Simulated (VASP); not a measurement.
# Na8Br4Cl3 (a cell with a defect) in VASP: single point with PBE

Aim: the single point of Na8Br4Cl3 (a cell with a defect) with PBE.

Everything below comes from runs of VASP 6.6.1. Logs are shortened: lines on timing, memory, paths and dates and some standing lists are left out, and cuts for length are marked.

## 1. The cell of the first run

The cell holds a defect, 15 atoms: a = 8.296 Å, b = 8.296 Å, c = 8.302 Å, α = 60.02°, β = 60.02°, γ = 60.00°.

## 2. Single point, PBE

Input file INCAR:

```
  PREC = Accurate
  ENCUT = 400
  EDIFF = 1E-6
  ISMEAR = 0
  SIGMA = 0.05
  LREAL = F
  LASPH = T
  NELM = 120
  ALGO = Normal
  ISIF = 2
  LWAVE = F
  LCHARG = F
  GGA = PE
  NELECT = 104.0
  ISYM = 0
  NBANDS = 66
  GGA_COMPAT = F
```

Input file KPOINTS:

```
regular mesh
0
Gamma
  3 3 4
```

Input file POSCAR:

```
Na8Br4Cl3
1.0
   -8.2961773305      0.0000000000      0.0000000000
   -4.1480886652     -7.1847003225      0.0000000000
   -4.1480886652     -2.3949001075      6.7805695651
Na Br Cl
8 4 3
Direct
    0.2457940725      0.2457940725      0.7626177763
    0.7624376779      0.2287367751      0.7463878650
    0.2287367751      0.7624376779      0.7463878650
    0.7624376833      0.7624376833      0.7463878642
    0.7542059275      0.7542059275      0.2373822237
    0.2375623221      0.7712632249      0.2536121350
    0.7712632249      0.2375623221      0.2536121350
    0.2375623167      0.2375623167      0.2536121358
    0.0000000000      0.0000000000      0.5000000000
    0.5000000000      1.0000000000      0.5000000000
    1.0000000000      0.5000000000      0.5000000000
    0.5000000000      0.5000000000      0.5000000000
    0.0000000000      0.5000000000      0.0000000000
    0.5000000000      0.0000000000      0.0000000000
    0.0000000000      0.0000000000      0.0000000000
```

Potentials or basis: VASP PAW PBE potentials, release 64 (Na_pv, Br, Cl).

Launch:

```sh
$ cat potpaw_PBE.64/Na_pv/POTCAR potpaw_PBE.64/Br/POTCAR potpaw_PBE.64/Cl/POTCAR > POTCAR
$ mpirun -np 1 vasp_std > vasp.out
```

OUTCAR:

```text
PREC = Accurate
   ENCUT = 400
   EDIFF = 1E-6
   ISMEAR = 0
   LREAL = F
   LASPH = T
   NELM = 120
   ISIF = 2
   GGA = PE
   NELECT = 104.0
   ISYM = 0

 ion  position               nearest neighbor table
   1  0.246  0.246  0.763-
   2  0.762  0.229  0.746-   9 2.79
   3  0.229  0.762  0.746-   9 2.79
   4  0.762  0.762  0.746-   9 2.79
   5  0.754  0.754  0.237-
   6  0.238  0.771  0.254-   9 2.79
   7  0.771  0.238  0.254-   9 2.79
   8  0.238  0.238  0.254-   9 2.79
   9  0.000  0.000  0.500-   4 2.79   8 2.79   6 2.79   2 2.79   7 2.79   3 2.79
  10  0.500  0.000  0.500-
  11  0.000  0.500  0.500-
  12  0.500  0.500  0.500-
  13  0.000  0.500  0.000-
  14  0.500  0.000  0.000-
  15  0.000  0.000  0.000-

IMPORTANT INFORMATION: All symmetrisations will be switched off!
NOSYMM: (Re-)initialisation of all symmetry stuff for point group C_1.

----------------------------------------------------------------------------------------

                                     Primitive cell

  volume of cell :     404.1596

  direct lattice vectors                    reciprocal lattice vectors
    -8.296177331  0.000000000  0.000000000    -0.120537443  0.069592325 -0.049160079
    -4.148088665 -7.184700323  0.000000000     0.000000000 -0.139184650 -0.049160079
    -4.148088665 -2.394900107  6.780569565     0.000000000  0.000000000  0.147480236

  length of vectors
     8.296177331  8.296177330  8.301705230     0.147611247  0.147611247  0.147480236

  position of ions in fractional coordinates (direct lattice)
     0.245794072  0.245794072  0.762617776
     0.762437678  0.228736775  0.746387865
     0.228736775  0.762437678  0.746387865
     0.762437683  0.762437683  0.746387864
     0.754205928  0.754205928  0.237382224
     0.237562322  0.771263225  0.253612135
     0.771263225  0.237562322  0.253612135
     0.237562317  0.237562317  0.253612136
     1.000000000  0.000000000  0.500000000
     0.500000000  0.000000000  0.500000000
     1.000000000  0.500000000  0.500000000
     0.500000000  0.500000000  0.500000000
     1.000000000  0.500000000  0.000000000
     0.500000000  0.000000000  0.000000000
     0.000000000  0.000000000  0.000000000

  ion indices of the primitive-cell ions
   primitive index   ion index
                 1           1
                 2           2
                 3           3
                 4           4
                 5           5
                 6           6
                 7           7
                 8           8
                 9           9
                10          10
                11          11
                12          12
                13          13
                14          14
                15          15

----------------------------------------------------------------------------------------

 KPOINTS: regular mesh

Automatic generation of k-mesh.
 Grid dimensions read from file:
 generate k-points for:    3    3    4

 Generating k-lattice:

  Cartesian coordinates                     Fractional coordinates (reciprocal lattice)
    -0.040179148  0.023197442 -0.016386693     0.333333333 -0.000000000 -0.000000000
     0.000000000 -0.046394883 -0.016386693     0.000000000  0.333333333  0.000000000
     0.000000000  0.000000000  0.036870059     0.000000000  0.000000000  0.250000000

  Length of vectors
     0.049203749  0.049203749  0.036870059

  Shift w.r.t. Gamma in fractional coordinates (k-lattice)
     0.000000000  0.000000000  0.000000000

 -----------------------------------------------------------------------------
|                                                                             |
|           W    W    AA    RRRRR   N    N  II  N    N   GGGG   !!!           |
|           W    W   A  A   R    R  NN   N  II  NN   N  G    G  !!!           |
|           W    W  A    A  R    R  N N  N  II  N N  N  G       !!!           |
|           W WW W  AAAAAA  RRRRR   N  N N  II  N  N N  G  GGG   !            |
|           WW  WW  A    A  R   R   N   NN  II  N   NN  G    G                |
|           W    W  A    A  R    R  N    N  II  N    N   GGGG   !!!           |
|                                                                             |
|     Your reciprocal lattice and k-lattice belong to different lattice       |
|     classes:                                                                |
|                                                                             |
|        The reciprocal lattice is rhombohedral (trigonal),                   |
|        whereas your k-lattice is base-centered monoclinic.                  |
|                                                                             |
|     Results are often still useful ...                                      |
|                                                                             |
 -----------------------------------------------------------------------------

 WARNING: IBZKPT: internal override: KBLOWUP is changed to .FALSE.
      ... skipping the blow-up phase ...

 Subroutine IBZKPT returns following result:
 ===========================================

 Found     19 irreducible k-points:

 Following reciprocal coordinates:
            Coordinates               Weight
  0.000000  0.000000  0.000000      1.000000
  0.333333 -0.000000  0.000000      2.000000
  0.000000  0.333333  0.000000      2.000000
  0.333333  0.333333  0.000000      2.000000
 -0.333333  0.333333  0.000000      2.000000
  0.000000  0.000000  0.250000      2.000000
[... 11 lines left out ...]
  0.333333  0.333333  0.500000      2.000000
 -0.333333  0.333333  0.500000      2.000000
   k-points           NKPTS =     19   k-points in BZ     NKDIM =     19   number of bands    NBANDS=     66
   number of dos      NEDOS =    301   number of ions     NIONS =     15
   total plane-waves  NPLWV = 157464
   dimension x,y,z NGX =    54 NGY =   54 NGZ =   54
   dimension x,y,z NGXF=   108 NGYF=  108 NGZF=  108
   ions per type =               8   4   3
   NGX,Y,Z   is equivalent  to a cutoff of  10.82, 10.82, 10.81 a.u.
   NGXF,Y,Z  is equivalent  to a cutoff of  21.64, 21.64, 21.63 a.u.
 SYSTEM =  unknown system
   PREC   = accura    normal or accurate (medium, high low for compatibility)
   ISTART =      0    job   : 0-new  1-cont  2-samecut
   ICHARG =      2    charge: 1-file 2-atom 10-const
   ISPIN  =      1    spin polarized calculation?
   LNONCOLLINEAR =      F non collinear calculations
   LSORBIT =      F    spin-orbit coupling
   LASPH  =      T    aspherical Exc in radial PAW
   ENCUT  =  400.0 eV  29.40 Ry    5.42 a.u.  13.53 13.53 13.54*2*pi/ulx,y,z
   NELM   =    120;   NELMIN=  2; NELMDL= -5     # of ELM steps
   EDIFF  = 0.1E-05   stopping-criterion for ELM
   LREAL  =      F    real-space projection
   EDIFFG = 0.1E-04   stopping-criterion for IOM
   NSW    =      0    number of steps for IOM
   IBRION =     -1    ionic relax: 0-MD 1-quasi-New 2-CG
   NFREE  =      0    steps in history (QN), initial steepest desc. (CG)
   ISIF   =      2    stress and relaxation
   ISYM   =      0    0-nonsym 1-usesym 2-fastsym
   POTIM  = 0.5000    time-step for ionic-motion
   TEBEG  =    0.0;   TEEND  =   0.0 temperature during run
   PSTRESS=    0.0 pullay stress
   NELECT =     104.0000    total number of electrons
   NUPDOWN=      -1.0000    fix difference up-down
   EMIN   =  10.00;   EMAX   =-10.00  energy-range for DOS
   EFERMI =   0.00;   METHOD = LEGACY
   ISMEAR =     0;   SIGMA  =   0.05  broadening in eV -4-tet -1-fermi 0-gaus
   EFERMI_NEDOS =   21; number of points for ismear=-14 and -15
   IALGO  =     38    algorithm
   IMIX   =      4    mixing-type and parameters
     AMIX     =   0.40;   BMIX     =  1.00
     AMIX_MAG =   1.60;   BMIX_MAG =  1.00
  volume/ion in A,a.u.               =      26.94       181.83
  Fermi-wavevector in a.u.,A,eV,Ry     =   1.041282  1.967737 14.752362  1.084268
  Thomas-Fermi vector in A             =   2.175896
   LORBIT       =      0    0 simple, 1 ext, 2 COOP (PROOUT), +10 PAW based schemes
   GGA     = PE    functional components
   LHFCALC =     F    Hartree Fock is set to
   AEXX    =    0.0000 exact exchange contribution
   IVDW    =     0    specifies the selected vdW correction
   LEPSILON=     F    determine dielectric tensor
   LRPA    =     F    only Hartree local field effects (RPA)
 non-spin polarized calculation
 Gauss-broadening in eV      SIGMA  =   0.05
  energy-cutoff  :      400.00
  volume of cell :      404.16
 maximum number of plane-waves:      7391
 NGX is ok and might be reduce to    54
   NGX = 27   NGY = 27   NGZ = 27

 number of electron     104.0000100 magnetization

 Free energy of the ion-electron system (eV)
  ---------------------------------------------------
  ext. energy  EPLUGINS =         0.00000000
  ---------------------------------------------------
  free energy    TOTEN  =       -48.01330609 eV

  energy without entropy =      -48.01330609  energy(sigma->0) =      -48.01330609

 E-fermi :  -0.5735     XC(G=0):  -7.4329

 val. band max:       -0.8312277523   @ k =   0.0000   0.0000   0.0000
 cond. band min:       2.5586855891   @ k =   0.0000   0.0000   0.0000
 fundamental gap:      3.3899133413
 Fermi energy:        -0.5735265302

 k-point     1 :       0.0000    0.0000    0.0000
  band No.  band energies     occupation
      1     -22.6373      2.00000
      2     -22.6239      2.00000
      3     -22.6218      2.00000
      4     -22.6218      2.00000
      5     -22.6168      2.00000
      6     -22.6168      2.00000
[... 1262 lines left out ...]
     63       7.2891      0.00000
     64       7.4534      0.00000
 [bands above 64 left out]

------------------------ aborting loop because EDIFF is reached ----------------------------------------

  FORCE on cell =-STRESS in cart. coord.  units (eV):
  Direction    XX          YY          ZZ          XY          YZ          ZX
  --------------------------------------------------------------------------------------
  -------------------------------------------------------------------------------------
  Total       -4.2712563     -4.2710115     -4.9517214     -0.0002238      0.0000908      0.0001554
  in kB      -16.9321988    -16.9312282    -19.6297119     -0.0008874      0.0003598      0.0006159
  external PRESSURE =     -17.8310463 kB  Pullay stress =       0.0000000 kB

 VOLUME and BASIS-vectors are now :
 -----------------------------------------------------------------------------
  energy-cutoff  :      400.00
  volume of cell :      404.16
      direct lattice vectors                 reciprocal lattice vectors
    -8.296177331  0.000000000  0.000000000    -0.120537443  0.069592325 -0.049160079
    -4.148088665 -7.184700323  0.000000000     0.000000000 -0.139184650 -0.049160079
    -4.148088665 -2.394900107  6.780569565     0.000000000  0.000000000  0.147480236

 POSITION                                       TOTAL-FORCE (eV/Angst)
 -----------------------------------------------------------------------------------
     -6.22213     -3.59235      5.17098        -0.000001     -0.000000     -0.008214
    -10.37022     -3.43093      5.06093        -0.000007     -0.012320      0.014615
     -8.15638     -7.26541      5.06093        -0.010662      0.006149      0.014610
    -12.58406     -7.26541      5.06093         0.010667      0.006159      0.014635
    -10.37022     -5.98725      1.60959        -0.000001     -0.000000      0.008213
     -6.22213     -6.14867      1.71963         0.000004      0.012313     -0.014612
     -8.43597     -2.31419      1.71963         0.010672     -0.006156     -0.014617
     -4.00829     -2.31419      1.71963        -0.010664     -0.006157     -0.014633
     -2.07404     -1.19745      3.39028         0.000007      0.000013      0.000002
     -6.22213     -1.19745      3.39028        -0.000004      0.000001     -0.000002
     -4.14809     -4.78980      3.39028         0.000001     -0.000001      0.000001
     -8.29618     -4.78980      3.39028        -0.000004      0.000002      0.000002
     -2.07404     -3.59235      0.00000        -0.000001      0.000000     -0.000001
     -4.14809      0.00000      0.00000        -0.000003     -0.000005     -0.000002
      0.00000      0.00000      0.00000        -0.000001      0.000002      0.000003
 -----------------------------------------------------------------------------------
    total drift:                                0.000016     -0.000009     -0.000003

  FREE ENERGIE OF THE ION-ELECTRON SYSTEM (eV)
  ---------------------------------------------------
  free  energy   TOTEN  =       -48.0133060913 eV

  energy  without entropy=      -48.0133060913  energy(sigma->0) =      -48.01330609
```

It took 7.6 min on 1 thread of Intel Xeon (Emerald Rapids), shared host; peak memory 0.55 GiB.

What came out:

```yaml
Free_energy: -48.0133 eV
Largest_force: 0.019 eV/Å
```

Forces on the atoms (eV/Å):
```
Na   0.000  0.000 -0.008
Na   0.000 -0.012  0.015
Na  -0.011  0.006  0.015
Na   0.011  0.006  0.015
Na   0.000  0.000  0.008
Na   0.000  0.012 -0.015
Na   0.011 -0.006 -0.015
Na  -0.011 -0.006 -0.015
Br   0.000  0.000  0.000
Br   0.000  0.000  0.000
Br   0.000  0.000  0.000
Br   0.000  0.000  0.000
Cl   0.000  0.000  0.000
Cl   0.000  0.000  0.000
Cl   0.000  0.000  0.000
```

Caveat: the cell carries a net charge on a neutralising background, which shifts energy and pressure; the cell is charged against a uniform background, so pressure and absolute levels hang on convention.
